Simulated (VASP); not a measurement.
# IrRu (P1) in VASP: further runs

Runs on IrRu. Level: PBEsol. Tasks: single point.

Program: VASP 6.6.1. These are calculated values, not measurements. Logs are shortened: lines on timing, memory, paths and dates and some standing lists are left out, and cuts for length are marked.

## 1. The cell of the first run

The typed cell holds 2 atoms: a = 2.704 Å, b = 2.733 Å, c = 4.240 Å, α = 90.00°, β = 88.50°, γ = 119.58°.

## 2. Single point, PBEsol

Contents of INCAR:

```
  PREC = Accurate
  ENCUT = 500
  EDIFF = 1E-6
  ISMEAR = 0
  SIGMA = 0.1
  LREAL = F
  LASPH = T
  NELM = 120
  ALGO = Normal
  ISIF = 2
  LWAVE = F
  LCHARG = F
  GGA = PS
  NBANDS = 18
  GGA_COMPAT = F
```

Contents of KPOINTS:

```
Automatic mesh
0
Gamma
  1 1 1
```

Contents of POSCAR:

```
IrRu
1.0
    2.7036869944      0.0016659718      0.0352617684
   -1.3504007233      2.3756735075     -0.0001665495
    0.0560414826      0.0320499195      4.2393109671
Ru Ir
1 1
Direct
    0.6412724526      0.2630706951     -0.0114318956
   -0.0187795121     -0.0525633801      0.4676473334
```

Potentials or basis: VASP PAW PBE potentials, release 64 (Ru_pv, Ir).

The run is started by

```bash
$ cat potpaw_PBE.64/Ru_pv/POTCAR potpaw_PBE.64/Ir/POTCAR > POTCAR
$ mpirun -np 1 vasp_gam > vasp.out
```

OUTCAR:

```text
PREC = Accurate
   ENCUT = 500
   EDIFF = 1E-6
   ISMEAR = 0
   LREAL = F
   LASPH = T
   NELM = 120
   ISIF = 2
   GGA = PS

 ion  position               nearest neighbor table
   1  0.641  0.263  0.989-   2 2.52   2 2.57   2 2.62   2 2.67   2 2.72   2 2.74
   2  0.981  0.947  0.468-   1 2.52   1 2.57   1 2.62   1 2.67   1 2.72   1 2.74

  LATTYP: Found a triclinic cell.
 ALAT       =     2.7039174417
 B/A-ratio  =     1.0106283502
 C/A-ratio  =     1.5680221756
 COS(alpha) =     0.0000210919
 COS(beta)  =     0.0262609585
 COS(gamma) =     0.4935946055

  Lattice vectors:

 A1 = (  -2.7036869944,  -0.0016659718,  -0.0352617684)
 A2 = (  -1.3504007233,   2.3756735075,  -0.0001665495)
 A3 = (  -0.0560414826,  -0.0320499195,  -4.2393109671)

Analysis of symmetry for initial positions (statically):
=====================================================================
 Subroutine PRICEL returns:
 Original cell was already a primitive cell.

 Routine SETGRP: Setting up the symmetry group for a
 triclinic supercell.

 Subroutine GETGRP returns: Found  1 space group operations
 (whereof  1 operations were pure point group operations)
 out of a pool of  2 trial point group operations.

The static configuration has the point symmetry C_1 .

Analysis of symmetry for dynamics (positions and initial velocities):
=====================================================================
 Subroutine PRICEL returns:
 Original cell was already a primitive cell.

 Routine SETGRP: Setting up the symmetry group for a
 triclinic supercell.

 Subroutine GETGRP returns: Found  1 space group operations
 (whereof  1 operations were pure point group operations)
 out of a pool of  2 trial point group operations.

The dynamic configuration has the point symmetry C_1 .

 Subroutine INISYM returns: Found  1 space group operations
 (whereof  1 operations are pure point group operations),
 and found     1 'primitive' translations

----------------------------------------------------------------------------------------

                                     Primitive cell

  volume of cell :      27.2328

  direct lattice vectors                    reciprocal lattice vectors
     2.703686994  0.001665972  0.035261768     0.369820256  0.210215949 -0.006478100
    -1.350400723  2.375673508 -0.000166550    -0.000217842  0.420809212 -0.003178510
     0.056041483  0.032049920  4.239310967    -0.003076102 -0.001732003  0.235941149

  length of vectors
     2.703917442  2.732655623  4.239802510     0.425440633  0.420821272  0.235967557

  position of ions in fractional coordinates (direct lattice)
     0.641272453  0.263070695  0.988568104
     0.981220488  0.947436620  0.467647333

  ion indices of the primitive-cell ions
   primitive index   ion index
                 1           1
                 2           2

----------------------------------------------------------------------------------------

 KPOINTS: Automatic mesh

Automatic generation of k-mesh.
 Grid dimensions read from file:
 generate k-points for:    1    1    1

 Generating k-lattice:

  Cartesian coordinates                     Fractional coordinates (reciprocal lattice)
     0.369820256  0.210215949 -0.006478100     1.000000000 -0.000000000  0.000000000
    -0.000217842  0.420809212 -0.003178510     0.000000000  1.000000000  0.000000000
    -0.003076102 -0.001732003  0.235941149     0.000000000  0.000000000  1.000000000

  Length of vectors
     0.425440633  0.420821272  0.235967557

  Shift w.r.t. Gamma in fractional coordinates (k-lattice)
     0.000000000  0.000000000  0.000000000

 Subroutine IBZKPT returns following result:
 ===========================================

 Found      1 irreducible k-points:

 Following reciprocal coordinates:
            Coordinates               Weight
  0.000000  0.000000  0.000000      1.000000
   k-points           NKPTS =      1   k-points in BZ     NKDIM =      1   number of bands    NBANDS=     18
   number of dos      NEDOS =    301   number of ions     NIONS =      2
   total plane-waves  NPLWV =  12800
   dimension x,y,z NGX =    20 NGY =   20 NGZ =   32
   dimension x,y,z NGXF=    40 NGYF=   40 NGZF=   64
   ions per type =               1   1
   NGX,Y,Z   is equivalent  to a cutoff of  12.30, 12.17, 12.55 a.u.
   NGXF,Y,Z  is equivalent  to a cutoff of  24.59, 24.33, 25.09 a.u.
 SYSTEM =  unknown system
   PREC   = accura    normal or accurate (medium, high low for compatibility)
   ISTART =      0    job   : 0-new  1-cont  2-samecut
   ICHARG =      2    charge: 1-file 2-atom 10-const
   ISPIN  =      1    spin polarized calculation?
   LNONCOLLINEAR =      F non collinear calculations
   LSORBIT =      F    spin-orbit coupling
   LASPH  =      T    aspherical Exc in radial PAW
   ENCUT  =  500.0 eV  36.75 Ry    6.06 a.u.   4.93  4.98  7.73*2*pi/ulx,y,z
   NELM   =    120;   NELMIN=  2; NELMDL= -5     # of ELM steps
   EDIFF  = 0.1E-05   stopping-criterion for ELM
   LREAL  =      F    real-space projection
   EDIFFG = 0.1E-04   stopping-criterion for IOM
   NSW    =      0    number of steps for IOM
   IBRION =     -1    ionic relax: 0-MD 1-quasi-New 2-CG
   NFREE  =      0    steps in history (QN), initial steepest desc. (CG)
   ISIF   =      2    stress and relaxation
   ISYM   =      2    0-nonsym 1-usesym 2-fastsym
   POTIM  = 0.5000    time-step for ionic-motion
   TEBEG  =    0.0;   TEEND  =   0.0 temperature during run
   PSTRESS=    0.0 pullay stress
   NELECT =      23.0000    total number of electrons
   NUPDOWN=      -1.0000    fix difference up-down
   EMIN   =  10.00;   EMAX   =-10.00  energy-range for DOS
   EFERMI =   0.00;   METHOD = LEGACY
   ISMEAR =     0;   SIGMA  =   0.10  broadening in eV -4-tet -1-fermi 0-gaus
   EFERMI_NEDOS =   21; number of points for ismear=-14 and -15
   IALGO  =     38    algorithm
   IMIX   =      4    mixing-type and parameters
     AMIX     =   0.40;   BMIX     =  1.00
     AMIX_MAG =   1.60;   BMIX_MAG =  1.00
  volume/ion in A,a.u.               =      13.62        91.89
  Fermi-wavevector in a.u.,A,eV,Ry     =   1.547463  2.924281 32.581076  2.394642
  Thomas-Fermi vector in A             =   2.652553
   LORBIT       =      0    0 simple, 1 ext, 2 COOP (PROOUT), +10 PAW based schemes
   GGA     = PS    functional components
   LHFCALC =     F    Hartree Fock is set to
   AEXX    =    0.0000 exact exchange contribution
   IVDW    =     0    specifies the selected vdW correction
   LEPSILON=     F    determine dielectric tensor
   LRPA    =     F    only Hartree local field effects (RPA)
 non-spin polarized calculation
 Gauss-broadening in eV      SIGMA  =   0.10
  energy-cutoff  :      500.00
  volume of cell :       27.23
 maximum number of plane-waves:       339
 NGX is ok and might be reduce to    18
   NGX =  9   NGY =  9   NGZ = 15

 number of electron      23.0000002 magnetization

 Free energy of the ion-electron system (eV)
  ---------------------------------------------------
  ext. energy  EPLUGINS =         0.00000000
  ---------------------------------------------------
  free energy    TOTEN  =       -22.44112204 eV

  energy without entropy =      -22.36730505  energy(sigma->0) =      -22.40421355

 E-fermi :  10.7499     XC(G=0): -14.0557

 val. band max:       10.7380965878   @ k =   0.0000   0.0000   0.0000
 cond. band min:      12.0537351260   @ k =   0.0000   0.0000   0.0000
 fundamental gap:      1.3156385382
 Fermi energy:        10.7498742064

 k-point     1 :       0.0000    0.0000    0.0000
  band No.  band energies     occupation
      1     -31.1431      2.00000
      2     -29.7150      2.00000
      3     -29.6460      2.00000
      4       1.8388      2.00000
      5       5.0896      2.00000
      6       9.1435      2.00000
[... 10 lines left out ...]
     17      23.4099      0.00000
     18      26.7555      0.00000

------------------------ aborting loop because EDIFF is reached ----------------------------------------

  FORCE on cell =-STRESS in cart. coord.  units (eV):
  Direction    XX          YY          ZZ          XY          YZ          ZX
  --------------------------------------------------------------------------------------
  -------------------------------------------------------------------------------------
  Total        7.8414383     15.0663145    -14.4307547      2.1718525     -1.5734821     -0.9064467
  in kB      461.3332413    886.3924472   -849.0007249    127.7760153    -92.5722520    -53.3287365
  external PRESSURE =     166.2416545 kB  Pullay stress =       0.0000000 kB

 VOLUME and BASIS-vectors are now :
 -----------------------------------------------------------------------------
  energy-cutoff  :      500.00
  volume of cell :       27.23
      direct lattice vectors                 reciprocal lattice vectors
     2.703686994  0.001665972  0.035261768     0.369820256  0.210215949 -0.006478100
    -1.350400723  2.375673508 -0.000166550    -0.000217842  0.420809212 -0.003178510
     0.056041483  0.032049920  4.239310967    -0.003076102 -0.001732003  0.235941149

 POSITION                                       TOTAL-FORCE (eV/Angst)
 -----------------------------------------------------------------------------------
      1.43395      0.65772      4.21342         0.411511      0.727621      4.869456
      1.39970      2.26742      2.01694        -0.411511     -0.727621     -4.869456
 -----------------------------------------------------------------------------------
    total drift:                               -0.000220     -0.000081      0.000117

  FREE ENERGIE OF THE ION-ELECTRON SYSTEM (eV)
  ---------------------------------------------------
  free  energy   TOTEN  =       -22.4411220408 eV

  energy  without entropy=      -22.3673050505  energy(sigma->0) =      -22.40421355
```

It took 6.7 s on 1 thread of Intel Xeon 8481C, shared host; peak memory 0.13 GiB.

Results:

```
Free energy            : -22.4411 eV
Pressure               : 16.6 GPa
Largest force          : 4.941 eV/Å
Band gap on the k mesh : zero (an odd number of electrons rules out a gap without spin polarisation)
```

Forces in eV/Å, atoms in the order of the input:
```
Ru   0.412  0.728  4.869
Ir  -0.412 -0.728 -4.869
```

Caveat: the k points lie up to 2.67 Å⁻¹ apart, too coarse for converged energies and pressures of a metal; the PAW data sets were made with another functional, which shifts forces and pressure a little; spin-orbit coupling is left out, which moves the levels of the heavy elements.

## 3. Single point, PBEsol

Contents of INCAR:

```
  ALGO = Normal
  EDIFF = 1E-6
  ENCUT = 500
  GGA = PS
  GGA_COMPAT = False
  ISIF = 2
  ISMEAR = 0
  LASPH = True
  LCHARG = False
  LREAL = False
  LWAVE = False
  NBANDS = 18
  NELM = 120
  PREC = Accurate
  SIGMA = 0.1
```

Contents of KPOINTS:

```
k-points
0
Gamma
  8 8 6
```

POSCAR is that of step 2.

Potentials or basis: VASP PAW PBE potentials, release 64 (Ru_pv, Ir).

The run is started by

```bash
$ cat potpaw_PBE.64/Ru_pv/POTCAR potpaw_PBE.64/Ir/POTCAR > POTCAR
$ mpirun -np 1 vasp_std > vasp.out
```

OUTCAR:

```text
EDIFF = 1E-6
   ENCUT = 500
   GGA = PS
   ISIF = 2
   ISMEAR = 0
   LASPH = True
   LREAL = False
   NELM = 120
   PREC = Accurate

 ion  position               nearest neighbor table
   1  0.641  0.263  0.989-   2 2.52   2 2.57   2 2.62   2 2.67   2 2.72   2 2.74
   2  0.981  0.947  0.468-   1 2.52   1 2.57   1 2.62   1 2.67   1 2.72   1 2.74

  LATTYP: Found a triclinic cell.
 ALAT       =     2.7039174417
 B/A-ratio  =     1.0106283502
 C/A-ratio  =     1.5680221756
 COS(alpha) =     0.0000210919
[... 696 lines left out ...]
------------------------ aborting loop because EDIFF is reached ----------------------------------------

  FORCE on cell =-STRESS in cart. coord.  units (eV):
  Direction    XX          YY          ZZ          XY          YZ          ZX
  --------------------------------------------------------------------------------------
  -------------------------------------------------------------------------------------
  Total        0.9613307     -0.5241631      2.2015803      0.0964285     -0.5756618     -0.8354971
  in kB       56.5577127    -30.8379469    129.5249829      5.6731514    -33.8677559    -49.1545790
  external PRESSURE =      51.7482495 kB  Pullay stress =       0.0000000 kB

 VOLUME and BASIS-vectors are now :
 -----------------------------------------------------------------------------
  energy-cutoff  :      500.00
  volume of cell :       27.23
      direct lattice vectors                 reciprocal lattice vectors
     2.703686994  0.001665972  0.035261768     0.369820256  0.210215949 -0.006478100
    -1.350400723  2.375673508 -0.000166550    -0.000217842  0.420809212 -0.003178510
     0.056041483  0.032049920  4.239310967    -0.003076102 -0.001732003  0.235941149

 POSITION                                       TOTAL-FORCE (eV/Angst)
 -----------------------------------------------------------------------------------
      1.43395      0.65772      4.21342         0.095089      0.479737     -1.387152
      1.39970      2.26742      2.01694        -0.095089     -0.479737      1.387152
 -----------------------------------------------------------------------------------
    total drift:                               -0.000246     -0.000049      0.000004

  FREE ENERGIE OF THE ION-ELECTRON SYSTEM (eV)
  ---------------------------------------------------
  free  energy   TOTEN  =       -19.9752932769 eV

  energy  without entropy=      -19.9700150355  energy(sigma->0) =      -19.97265416
```

It took 52 s on 1 thread of Intel Xeon (Emerald Rapids), shared host; peak memory 0.21 GiB.

What came out:

| Item | Value |
| --- | --- |
| Free energy | -19.9753 eV |
| Pressure | 5.2 GPa |
| Largest force | 1.471 eV/Å |
| Band gap on the k mesh | zero (an odd number of electrons rules out a gap without spin polarisation) |

Forces in eV/Å, atoms in the order of the input:
```
Ru   0.095  0.480 -1.387
Ir  -0.095 -0.480  1.387
```

Stress tensor (GPa, compression positive):
```
 5.66  0.57 -4.92
 0.57 -3.08 -3.39
-4.92 -3.39 12.95
```

Levels at points of the mesh, in eV from the Fermi level:
| k point | band 7 | band 8 | band 9 | band 10 | band 11 | band 12 | band 13 | band 14 | band 15 | band 16 |
| --- | --- | --- | --- | --- | --- | --- | --- | --- | --- | --- |
| (0.00, 0.00, 0.00) | -3.67 | -3.19 | -2.83 | -2.65 | -2.15 | -2.05 | 0.38 | 0.42 | 0.85 | 9.06 |
| (0.50, 0.00, 0.00) | -4.15 | -2.98 | -2.89 | -2.22 | 0.67 | 1.35 | 1.49 | 3.41 | 4.96 | 9.23 |
| (0.00, 0.50, 0.00) | -4.12 | -2.93 | -2.71 | -2.25 | 0.70 | 1.23 | 1.62 | 3.10 | 5.00 | 9.18 |
| (0.50, 0.50, 0.00) | -4.20 | -3.03 | -2.95 | -2.16 | 0.69 | 1.31 | 1.53 | 3.42 | 4.98 | 9.67 |
| (0.00, 0.00, 0.50) | -4.26 | -3.98 | -3.61 | -3.34 | -3.14 | -0.43 | -0.15 | 0.07 | 0.34 | 10.02 |
| (0.50, 0.00, 0.50) | -5.01 | -2.43 | -1.48 | -0.68 | -0.10 | 0.84 | 1.31 | 2.20 | 2.84 | 7.88 |
| (0.00, 0.50, 0.50) | -4.96 | -2.45 | -1.32 | -0.88 | -0.40 | 0.88 | 1.24 | 2.19 | 3.06 | 7.62 |
| (0.50, 0.50, 0.50) | -4.97 | -2.49 | -1.44 | -0.57 | -0.09 | 0.90 | 1.27 | 2.08 | 2.92 | 8.04 |

Caveat: the stress differs along the axes, from -3 to 13 GPa; the PAW data sets were made with another functional, which shifts forces and pressure a little; spin-orbit coupling is left out, which moves the levels of the heavy elements.

The gap in the log of VASP goes by the Fermi energy; the results here count the filled bands.